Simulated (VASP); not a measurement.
# La2Sb with and without spin-orbit coupling, part 6 of 6

Aim: run bands, DOS and a relaxation of La2Sb twice, without and with spin-orbit coupling. All runs use PBEsol. The start is a cell from a database of measured crystal structures.

VASP 6.6.1, plane waves and PAW; the level of theory is named at each step.

Still holding for the runs below: The k-mesh is coarse for a metal.

So far. Step 6 (Density of states (PBEsol + SOC)): The DOS at the Fermi level goes from 10.8 to 9.45 states/eV/cell, a number that is sensitive to the mesh. The run took 3.9 times the core time, with 66 spinor bands against 43. Of the states within 0.3 eV of the Fermi level, the largest shares in the PAW spheres are La d 36 % and La f 5 %. The rest lies in smaller channels or between the spheres. Step 7 (Full relaxation (PBEsol)): It ends with a largest force of 0.003 eV/Å and a pressure of -0.01 GPa.

### 8. Relaxing cell and atoms (PBEsol + SOC) (continued)

Level of this step: PBEsol, spin-orbit coupling; plane waves and PAW (La, Sb) (VASP).

From OUTCAR (step 8):

```text
   NELECT =      54.0000    total number of electrons

 E-fermi :   8.4850

 k-point     1 :       0.0000    0.0000    0.0000
  band No.  band energies     occupation
    ...
     54       7.7688      1.00000
     55       8.1365      0.99906
     56       8.1365      0.99906
     57       8.4339      0.73545
     58       8.4339      0.73545
     59       9.0882      0.00001
     60       9.0882      0.00001
     61       9.1980      0.00000
     62       9.1980      0.00000
     63       9.8319      0.00000
    ...

  Total       -0.0129129     -0.0129129     -0.0295996      0.0000000      0.0000000      0.0000000
  in kB       -0.1100156     -0.1100156     -0.2521842      0.0000000      0.0000000      0.0000000
  external PRESSURE =      -0.1574051 kB  Pullay stress =       0.0000000 kB

 POSITION                                       TOTAL-FORCE (eV/Angst)
 -----------------------------------------------------------------------------------
     -0.00000     -2.28455     -0.00000         0.000000      0.000000      0.000000
     -2.28455     -0.00000     -0.00000         0.000000      0.000000      0.000000
     -2.28455     -2.28455     -3.23417         0.000000     -0.000000     -0.004754
     -0.00000     -4.56911     -5.77358        -0.000000      0.000000      0.004754
     -2.28455     -2.28455     -6.53344         0.000000     -0.000000      0.003012
     -0.00000     -4.56911     -2.47431        -0.000000      0.000000     -0.003012
 -----------------------------------------------------------------------------------
    total drift:                               -0.000000     -0.000000     -0.000000

  FREE ENERGIE OF THE ION-ELECTRON SYSTEM (eV)
  ---------------------------------------------------
  free  energy   TOTEN  =       -37.4260758307 eV

  energy  without entropy=      -37.3589271436  energy(sigma->0) =      -37.39250149

 Spin-Orbit-Coupling matrix elements
 Ion:    1  E_soc:     -0.6028548
 Ion:    2  E_soc:     -0.6028548
 Ion:    3  E_soc:     -0.5984403
 Ion:    4  E_soc:     -0.5984403
 Ion:    5  E_soc:     -0.1246895
 Ion:    6  E_soc:     -0.1246895

 magnetization (x)
# of ion       s       p       d       f       tot
--------------------------------------------------
    1        0.000  -0.000  -0.000   0.000  -0.000
    2       -0.000   0.000  -0.000   0.000  -0.000
    3       -0.000   0.000   0.000  -0.000  -0.000
    4       -0.000   0.000  -0.000  -0.000  -0.000
    5        0.000  -0.000   0.000   0.000  -0.000
    6        0.000  -0.000   0.000   0.000  -0.000
--------------------------------------------------
tot         -0.000  -0.000  -0.000  -0.000  -0.000

 magnetization (y)
# of ion       s       p       d       f       tot
--------------------------------------------------
    1       -0.000  -0.000  -0.000  -0.000  -0.000
    2        0.000   0.000   0.000   0.000   0.000
    3        0.000   0.000   0.000  -0.000  -0.000
    4       -0.000   0.000   0.000   0.000   0.000
    5       -0.000  -0.000   0.000   0.000  -0.000
    6       -0.000  -0.000   0.000   0.000  -0.000
--------------------------------------------------
tot         -0.000  -0.000   0.000  -0.000   0.000

 magnetization (z)
# of ion       s       p       d       f       tot
--------------------------------------------------
    1        0.000   0.000   0.000  -0.000  -0.000
    2        0.000  -0.000   0.000  -0.000  -0.000
    3        0.000   0.000   0.000   0.000   0.000
    4        0.000   0.000   0.000   0.000   0.000
    5        0.000   0.000   0.000   0.000   0.000
    6        0.000   0.000   0.000   0.000   0.000
--------------------------------------------------
tot          0.000   0.000   0.000  -0.000  -0.000

[... 8 parts as in an earlier step ...]

[... 10 further parts left out ...]
```

CONTCAR:

```
La2Sb
   1.00000000000000
     0.0000000000000000   -4.5691074648714265    0.0000000000000000
    -4.5691074648714265    0.0000000000000000    0.0000000000000000
     2.2845537324357132   -2.2845537324357132   -9.0077480431460728
  La              Sb
     4     2
Direct
     0.5000000000000000    0.0000000000000000    0.0000000000000000
     0.0000000000000000    0.5000000000000000    0.0000000000000000
     0.3204785493819995    0.6795214506180006    0.3590429012360081
     0.6795214506180006    0.3204785493819995    0.6409570987639919
     0.1373435791574238    0.8626564208425761    0.7253128416851593
     0.8626564208425761    0.1373435791574238    0.2746871583148406
```

Step by step:

| step | energy less that of the first step (eV) | largest force (eV/Å) | pressure (GPa) | volume (Å³) |
| --- | --- | --- | --- | --- |
| 1 | 0.0000 | 0.0722 | -1.63 | 193.90 |
| 2 | -0.0218 | 0.0114 | 1.04 | 184.82 |
| 3 | -0.0315 | 0.0356 | 0.03 | 187.98 |
| 4 | -0.0327 | 0.0174 | 0.01 | 187.98 |
| 5 | -0.0327 | 0.0146 | 0.00 | 187.97 |
| 6 | -0.0327 | 0.0144 | 0.00 | 187.97 |
| 7 | -0.0327 | 0.0141 | 0.00 | 187.97 |
| 8 | -0.0327 | 0.0100 | 0.01 | 187.99 |
| 9 | -0.0328 | 0.0048 | -0.02 | 188.05 |

| conventional cell, symmetrised | before | after | change |
| --- | --- | --- | --- |
| a (Å) | 4.629 | 4.569 | -1.3 % |
| b (Å) | 4.629 | 4.569 | -1.3 % |
| c (Å) | 18.098 | 18.015 | -0.5 % |
| volume (Å³/atom) | 32.32 | 31.34 | -3.0 % |

The relaxed structure:

```
La Sb
1.0
     0.00000   -4.56911    0.00000
    -4.56911    0.00000    0.00000
     2.28455   -2.28455   -9.00775
La Sb
4 2
Direct
  0.50000 0.00000 0.00000
  0.00000 0.50000 0.00000
  0.32048 0.67952 0.35904
  0.67952 0.32048 0.64096
  0.13734 0.86266 0.72531
  0.86266 0.13734 0.27469
```

This step gave:

- bands: 66
- free energy (TOTEN): -37.43 eV
- energy at zero smearing: -37.39 eV
- Fermi energy: 8.485 eV
- pressure: -0.01574 GPa

On-site spin-orbit energy by atom:

| atom | on-site spin-orbit energy (eV) |
| --- | --- |
| La1 | -0.603 |
| La2 | -0.603 |
| La3 | -0.598 |
| La4 | -0.598 |
| Sb5 | -0.125 |
| Sb6 | -0.125 |

The cell ends at 31.34 Å³/atom, -0.1 % from the run without the coupling. The run took 4.4 times the core time, with 66 spinor bands against 33.

The cell shrank by 3.0 % in volume. From the first step to the last the energy fell by 0.033 eV, and the largest move was 0.006 Å (Sb6 and 1 other atom alike).

### 9. Side by side

```
                               quantity  without  with spin-orbit coupling
                               gap (eV)     none                      none
                    core minutes, bands       23                        95
DOS at the Fermi level (states/eV/cell)     10.8                      9.45
                      core minutes, DOS      4.3                        17
               relaxed volume (Å³/atom)    31.36                     31.34
               core minutes, relaxation       14                        59
```

### 10. Results

| Quantity | Value |
| --- | --- |
| gap (eV), without → with | none → none |
| DOS at the Fermi level (states/eV/cell), without → with | 10.8 → 9.45 |
| relaxed volume (Å³/atom), without → with | 31.36 → 31.34 |

La2Sb has no gap with or without spin-orbit coupling. The relaxed volume moves by -0.1 %. The spinor runs cost 3.9 to 4.4 times as much, on a shared host. The k-sampling is coarse for a metal, so the Fermi level, pressures and the shape of the cell carry errors.

Measured cost of this study's runs, whether or not they are used above (VASP, La2Sb, 6 atoms, k-mesh 6×6×6, cutoff 400 eV), all on 4 MPI ranks of Intel Xeon Platinum 8559C (Emerald Rapids), shared host:

| run | level | wall time |
| --- | --- | --- |
| SCF | PBEsol | 39 s |
| SCF and bands | PBEsol | 5.7 min |
| SCF and bands | PBEsol, spin-orbit | 24 min |
| SCF and DOS | PBEsol | 64 s |
| SCF and DOS | PBEsol, spin-orbit | 4.1 min |
| cell relaxation | PBEsol | 3.4 min |
| cell relaxation | PBEsol, spin-orbit | 15 min |

[Lines on the potential files, build, host, timing and source positions are cut from VASP's logs without a mark.]

[Logs are printed without paths, hosts, clocks, repeated set-up lines and the standing remarks that a program may print on its own settings, such as how far it seeks lower states.]

[Hosts, paths, dates, database ids (printed as entryN), source tags and the programs' standing remarks are cut or masked in the printed files.]

[A measured line is paired with the nearest computed mode of its activity, which favours agreement.]

[In band tables of VASP the shares of atoms and orbitals are scaled to a sum of 1 inside the atoms' spheres.]
